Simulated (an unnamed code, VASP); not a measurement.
# AlNi in two plane-wave programs

One calculation is typed for both programs; each brings its own data sets. How far apart do they land? The cell is taken from a series of runs on this material, whose earlier steps may have relaxed, scaled, displaced or heated it; both programs get it as it stands.

Calculated with the unnamed code; plane waves, with VASP 6.6.1 beside it; LDA.

## (1) The starting structure

The structure is tetragonal, space group P4/mmm (No. 123). Conventional cell: a = 2.775 Å, b = 2.775 Å, c = 2.912 Å, α = 90.00°, β = 90.00°, γ = 90.00°. Al has 8 Ni at 2.44 Å nearest. Ni has 8 Al at 2.44 Å nearest. Farther neighbours are not listed.

Structure file:

```cif
data_structure
_symmetry_space_group_name_H-M 'P 1'
_symmetry_Int_Tables_number 1
_cell_length_a 2.7753
_cell_length_b 2.7753
_cell_length_c 2.9116
_cell_angle_alpha 90.000
_cell_angle_beta 90.000
_cell_angle_gamma 90.000
_cell_volume 22.43
loop_
_atom_site_label
_atom_site_type_symbol
_atom_site_fract_x
_atom_site_fract_y
_atom_site_fract_z
_atom_site_occupancy
Al1 Al 0.00000 0.00000 0.00000 1
Ni2 Ni 0.50000 0.50000 0.50000 1
```

## (2) VASP: zone-centre phonons, LDA

Second derivatives magnify differences that forces hide, and they need a tight electronic threshold.

Lines of VASP's logs that name or quote its potential files are left out.

Contents of INCAR:

```
SYSTEM = AlNi
PREC = Accurate
ENCUT = 600
EDIFF = 1E-08
NELM = 120
ISMEAR = 1
SIGMA = 0.2
LREAL = .FALSE.
ALGO = Normal
GGA = PW92
NBANDS = 12
LASPH = .TRUE.
LORBIT = 11
LWAVE = .FALSE.
LCHARG = .FALSE.
ISIF = 2
IBRION = 8
GGA_COMPAT = .FALSE.
KPAR = 2
```

Contents of POSCAR:

```
AlNi
1.0
    2.7752782885      0.0000000000      0.0000000000
    0.0000000000      2.7752782885      0.0000000000
    0.0000000000      0.0000000000      2.9115948314
Al Ni
1 1
Direct
    0.0000000000      0.0000000000      0.0000000000
    0.5000000000      0.5000000000      0.5000000000
```

Contents of KPOINTS:

```
Automatic mesh
0
Gamma
16 16 16
0 0 0
```

Potentials, in the order of the species: Al and Ni (LDA family, release 64).

The run is started by

```
> mpirun -np 2 vasp_std
```

Numbers of over 12 decimals in the logs are rounded to 6 here.

Log:

```text
[banner, memory and clock lines left out]
running    2 mpi-ranks, on    1 nodes
 distrk:  each k-point on    1 cores,    2 groups
 distr:  one band on    1 cores,    1 groups

 POSCAR found type information on POSCAR AlNi
 POSCAR found :  2 types and       2 ions
|                                                                             |
|               ----> ADVICE to this user running VASP <----                  |
|                                                                             |
|     You enforced a specific xc type in the INCAR file but a different       |
|     [... a line on the potential file left out ...]
|     I HOPE YOU KNOW WHAT YOU ARE DOING!                                     |
|                                                                             |

 LDA part: xc-table for (Slater(with rela. corr.)+PW92), standard interpolation
 POSCAR, INCAR and KPOINTS ok, starting setup
 FFT: planning ... GRIDC
 FFT: planning ... GRID_SOFT
 FFT: planning ... GRID
 WAVECAR not read
 entering main loop
       N       E                     dE             d eps       ncg     rms          rms(c)
DAV:   1     0.439119235646E+02    0.43912E+02   -0.61655E+03  9812   0.131E+03
DAV:   2    -0.117962396095E+02   -0.55708E+02   -0.51322E+02  9956   0.209E+02
DAV:   3    -0.136055403255E+02   -0.18093E+01   -0.17867E+01 11764   0.441E+01
DAV:   4    -0.136292363891E+02   -0.23696E-01   -0.23687E-01 10912   0.454E+00
DAV:   5    -0.136298181587E+02   -0.58177E-03   -0.58175E-03 11648   0.788E-01    0.122E+01
DAV:   6    -0.151100779620E+02   -0.14803E+01   -0.44201E+01 10816   0.110E+02    0.143E+01
DAV:   7    -0.122065047607E+02    0.29036E+01   -0.13392E+01 10884   0.658E+01    0.103E+00
DAV:   8    -0.121923792854E+02    0.14125E-01   -0.26274E-01 11748   0.584E+00    0.104E+00
DAV:   9    -0.121762932974E+02    0.16086E-01   -0.46976E-02 11812   0.328E+00    0.167E-01
DAV:  10    -0.121759427903E+02    0.35051E-03   -0.10347E-03 11784   0.475E-01    0.833E-02
DAV:  11    -0.121759442871E+02   -0.14968E-05   -0.32569E-05 11684   0.537E-02    0.237E-02
DAV:  12    -0.121759436060E+02    0.68117E-06   -0.39117E-06 12272   0.336E-02    0.447E-03
DAV:  13    -0.121759434514E+02    0.15458E-06   -0.53263E-07 14516   0.703E-03    0.153E-03
DAV:  14    -0.121759434541E+02   -0.26732E-08   -0.23490E-08  7008   0.192E-03
   1 F= -.12175943E+02 E0= -.12175805E+02  d E =-.413975E-03
 Linear response reoptimize wavefunctions to high precision
DAV:   1    -0.121759434533E+02    0.79808E-09   -0.12069E-08 11780   0.185E-03
DAV:   2    -0.121759434533E+02   -0.20009E-10   -0.11238E-10  5540   0.101E-04
 Linear response DOF=           4
 Linear response progress:
  Degree of freedom:   1/  4
       N       E                     dE             d eps       ncg     rms          rms(c)
RMM:   1    -0.557850554580E-02   -0.55785E-02    0.99773E-04 38585   0.632E-01
RMM:   2    -0.526850012687E-02    0.31001E-03   -0.96828E-05 25955   0.225E-01    0.587E-02
RMM:   3    -0.525562109908E-02    0.12879E-04   -0.94841E-05 28564   0.800E-02    0.295E-02
RMM:   4    -0.532063766739E-02   -0.65017E-04   -0.41000E-05 28332   0.497E-02    0.563E-03
RMM:   5    -0.532479361632E-02   -0.41559E-05   -0.28960E-06 29147   0.116E-02    0.179E-03
RMM:   6    -0.532470326112E-02    0.90355E-07   -0.10697E-07 29356   0.263E-03    0.667E-04
RMM:   7    -0.532476666999E-02   -0.63409E-07   -0.99066E-09 27470   0.108E-03    0.536E-04
RMM:   8    -0.532489805524E-02   -0.13139E-06   -0.31508E-09 30834   0.323E-04    0.230E-04
RMM:   9    -0.532495669250E-02   -0.58637E-07   -0.26959E-10 30455   0.112E-04    0.145E-05
RMM:  10    -0.532494299194E-02    0.13701E-07   -0.85546E-11 31478   0.358E-05    0.607E-06
RMM:  11    -0.532494165225E-02    0.13397E-08   -0.58367E-11 30264   0.112E-05    0.116E-06
 first order change of Fermi-energy   0.29336E-04
 force on displaced ion       1 direction 1 :  -6.713   0.000   0.000
 Linear response progress:
  Degree of freedom:   2/  4
       N       E                     dE             d eps       ncg     rms          rms(c)
RMM:   1    -0.646152933072E-02   -0.64615E-02    0.56927E-03 21221   0.725E-01
RMM:   2    -0.611592545369E-02    0.34560E-03    0.10844E-04 14223   0.275E-01    0.673E-02
RMM:   3    -0.610554689589E-02    0.10379E-04   -0.16027E-04 15837   0.103E-01    0.320E-02
RMM:   4    -0.617796995627E-02   -0.72423E-04   -0.54945E-05 15752   0.576E-02    0.650E-03
RMM:   5    -0.618289501945E-02   -0.49251E-05   -0.35720E-06 15996   0.133E-02    0.191E-03
RMM:   6    -0.618266027053E-02    0.23475E-06   -0.14820E-07 16485   0.262E-03    0.692E-04
RMM:   7    -0.618267825564E-02   -0.17985E-07   -0.12368E-08 16570   0.660E-04    0.384E-04
RMM:   8    -0.618272300307E-02   -0.44747E-07   -0.13259E-09 15666   0.285E-04    0.203E-04
RMM:   9    -0.618278601860E-02   -0.63016E-07   -0.49699E-10 16805   0.121E-04    0.143E-05
RMM:  10    -0.618278058583E-02    0.54328E-08   -0.15549E-10 16980   0.357E-05    0.226E-05
 first order change of Fermi-energy  -0.13605E-04
 force on displaced ion       1 direction 3 :   0.000  -0.000  -6.960
 Linear response progress:
  Degree of freedom:   3/  4
       N       E                     dE             d eps       ncg     rms          rms(c)
RMM:   1    -0.187080095153E+00   -0.18708E+00   -0.98090E-02 25671   0.270E+00
RMM:   2    -0.185832091220E+00    0.12480E-02   -0.18282E-03 25958   0.519E-01    0.131E-01
RMM:   3    -0.185804667750E+00    0.27423E-04   -0.13836E-04 27870   0.102E-01    0.775E-02
RMM:   4    -0.186182273126E+00   -0.37761E-03   -0.19271E-04 29895   0.109E-01    0.550E-03
RMM:   5    -0.186164151385E+00    0.18122E-04   -0.35910E-06 30539   0.202E-02    0.349E-03
RMM:   6    -0.186159627559E+00    0.45238E-05   -0.21772E-07 27937   0.572E-03    0.248E-03
RMM:   7    -0.186151947830E+00    0.76797E-05   -0.76840E-08 28504   0.344E-03    0.430E-04
RMM:   8    -0.186147846414E+00    0.41014E-05   -0.10475E-08 31693   0.896E-04    0.587E-05
RMM:   9    -0.186147458058E+00    0.38836E-06   -0.14838E-09 32099   0.189E-04    0.166E-05
RMM:  10    -0.186147326321E+00    0.13174E-06   -0.80200E-10 32655   0.618E-05    0.551E-06
RMM:  11    -0.186147327666E+00   -0.13455E-08   -0.83675E-10 32192   0.305E-05    0.154E-06
 first order change of Fermi-energy   0.88512E-03
 force on displaced ion       2 direction 1 :  -6.705   0.000   0.000
 Linear response progress:
  Degree of freedom:   4/  4
       N       E                     dE             d eps       ncg     rms          rms(c)
RMM:   1    -0.189370020951E+00   -0.18937E+00   -0.10159E-01 14303   0.270E+00
RMM:   2    -0.187650034740E+00    0.17200E-02   -0.17949E-03 14331   0.537E-01    0.136E-01
RMM:   3    -0.187682249464E+00   -0.32215E-04   -0.15484E-04 15391   0.106E-01    0.798E-02
RMM:   4    -0.188125796890E+00   -0.44355E-03   -0.17139E-04 16589   0.101E-01    0.613E-03
RMM:   5    -0.188112409942E+00    0.13387E-04   -0.42587E-06 16661   0.230E-02    0.514E-03
RMM:   6    -0.188109111884E+00    0.32981E-05   -0.57713E-07 14772   0.104E-02    0.235E-03
RMM:   7    -0.188101291554E+00    0.78203E-05   -0.25461E-07 17171   0.394E-03    0.579E-04
RMM:   8    -0.188097883806E+00    0.34077E-05   -0.94805E-09 17131   0.103E-03    0.156E-04
RMM:   9    -0.188097285128E+00    0.59868E-06   -0.22579E-09 17379   0.304E-04    0.415E-05
RMM:  10    -0.188096914836E+00    0.37029E-06   -0.29641E-10 17672   0.967E-05    0.219E-05
RMM:  11    -0.188096899098E+00    0.15738E-07   -0.58283E-10 15943   0.635E-05    0.233E-06
RMM:  12    -0.188096909820E+00   -0.10722E-07   -0.62095E-10 18208   0.304E-05    0.142E-06
RMM:  13    -0.188096909681E+00    0.13890E-09   -0.72669E-10 17333   0.200E-05    0.519E-07
 first order change of Fermi-energy   0.24016E-02
 force on displaced ion       2 direction 3 :  -0.000  -0.000  -6.981
 Linear response finished
```

Parts of OUTCAR (step 2):

```text
ion  position               nearest neighbor table
   1  0.000  0.000  0.000-   2 2.44   2 2.44   2 2.44   2 2.44   2 2.44   2 2.44   2 2.44   2 2.44

  LATTYP: Found a simple tetragonal cell.
 ALAT       =     2.7752782885
 C/A-ratio  =     1.0491181528

 Subroutine GETGRP returns: Found 16 space group operations
 (whereof 16 operations were pure point group operations)

The static configuration has the point symmetry D_4h.

 Found    405 irreducible k-points:

   k-points           NKPTS =    405   k-points in BZ     NKDIM =    405   number of bands    NBANDS=     12

   dimension x,y,z NGX =    24 NGY =   24 NGZ =   24
   dimension x,y,z NGXF=    48 NGYF=   48 NGZF=   48

   ENCUT  =  600.0 eV  44.10 Ry    6.64 a.u.   5.54  5.54  5.82*2*pi/ulx,y,z

   NELECT =      13.0000    total number of electrons

 k-points in reciprocal lattice and weights: Automatic mesh
   0.00000000  0.00000000  0.00000000       0.000
   0.06250000  0.00000000  0.00000000       0.001
   0.12500000  0.00000000  0.00000000       0.001
   0.18750000  0.00000000  0.00000000       0.001
   0.25000000  0.00000000  0.00000000       0.001
   0.31250000  0.00000000  0.00000000       0.001
   0.37500000  0.00000000  0.00000000       0.001
   0.43750000  0.00000000  0.00000000       0.001
   0.50000000  0.00000000  0.00000000       0.000
[...]
0.50000000  0.43750000  0.50000000       0.001
   0.50000000  0.50000000  0.50000000       0.000

 average (electrostatic) potential at core
       1 -67.4491       2 -80.8063

  Total        0.5790187      0.5790187      0.0183867      0.0000000      0.0000000      0.0000000
  in kB       41.3674893     41.3674893      1.3136214      0.0000000      0.0000000      0.0000000
  external PRESSURE =      28.0162000 kB  Pullay stress =       0.0000000 kB

  energy-cutoff  :      600.00
  volume of cell :       22.43
      direct lattice vectors                 reciprocal lattice vectors
     2.775278289  0.000000000  0.000000000     0.360324226  0.000000000  0.000000000
     0.000000000  2.775278289  0.000000000     0.000000000  0.360324226  0.000000000
     0.000000000  0.000000000  2.911594831     0.000000000  0.000000000  0.343454381

 POSITION                                       TOTAL-FORCE (eV/Angst)
 -----------------------------------------------------------------------------------
      0.00000      0.00000      0.00000         0.000000      0.000000      0.000000
      1.38764      1.38764      1.45580         0.000000      0.000000      0.000000
 -----------------------------------------------------------------------------------
    total drift:                                0.000000      0.000000     -0.000000

 Eigenvectors and eigenvalues of the dynamical matrix
 ----------------------------------------------------

   1 f  =    9.597833 THz    60.304963 2PiTHz  320.149247 cm-1    39.693430 meV
             X         Y         Z           dx          dy          dz
      0.000000  0.000000  0.000000     0.000000   -0.000000   -0.827294
      1.387639  1.387639  1.455797     0.000000    0.000000    0.561769

   2 f  =    9.419537 THz    59.184697 2PiTHz  314.201938 cm-1    38.956058 meV
             X         Y         Z           dx          dy          dz
      0.000000  0.000000  0.000000     0.000000   -0.827847    0.000000
      1.387639  1.387639  1.455797     0.000000    0.560954    0.000000

   3 f  =    9.419537 THz    59.184697 2PiTHz  314.201938 cm-1    38.956058 meV
             X         Y         Z           dx          dy          dz
      0.000000  0.000000  0.000000     0.827847    0.000000    0.000000
      1.387639  1.387639  1.455797    -0.560954    0.000000    0.000000

   4 f/i=    0.002720 THz     0.017092 2PiTHz    0.090737 cm-1     0.011250 meV
             X         Y         Z           dx          dy          dz
      0.000000  0.000000  0.000000    -0.000000   -0.560954    0.000000
      1.387639  1.387639  1.455797     0.000000   -0.827847    0.000000

   5 f/i=    0.002720 THz     0.017092 2PiTHz    0.090737 cm-1     0.011250 meV
             X         Y         Z           dx          dy          dz
      0.000000  0.000000  0.000000    -0.560954    0.000000    0.000000
      1.387639  1.387639  1.455797    -0.827847    0.000000    0.000000

   6 f/i=    0.006680 THz     0.041974 2PiTHz    0.222831 cm-1     0.027627 meV
             X         Y         Z           dx          dy          dz
      0.000000  0.000000  0.000000     0.000000   -0.000000   -0.561769
      1.387639  1.387639  1.455797     0.000000    0.000000   -0.827294

 ELASTIC MODULI CONTR FROM IONIC RELAXATION (kBar)
 Direction    XX          YY          ZZ          XY          YZ          ZX
 --------------------------------------------------------------------------------
 XX           0.0000      0.0000      0.0000      0.0000      0.0000      0.0000
 YY           0.0000      0.0000      0.0000      0.0000      0.0000      0.0000
 ZZ           0.0000      0.0000      0.0000      0.0000      0.0000      0.0000
 XY           0.0000      0.0000      0.0000      0.0000      0.0000      0.0000
 YZ           0.0000      0.0000      0.0000      0.0000      0.0000      0.0000
 ZX           0.0000      0.0000      0.0000      0.0000      0.0000      0.0000
 --------------------------------------------------------------------------------
```

This run has no spin polarisation, so a moment on Ni, if there is one, isn't seen. Its electron count is odd, so without a moment it is a metal by construction.

[end of part 1 of 2]

[Lines on the potential files, build, host, timing and source positions are cut from VASP's logs without a mark.]

[Logs are printed without paths, hosts, clocks, repeated set-up lines and the standing remarks that a program may print on its own settings, such as how far it seeks lower states.]

[Hosts, paths, dates, database ids (printed as entryN), source tags and the programs' standing remarks are cut or masked in the printed files.]

[VASP runs that did not converge can be left out without a line of their own.]
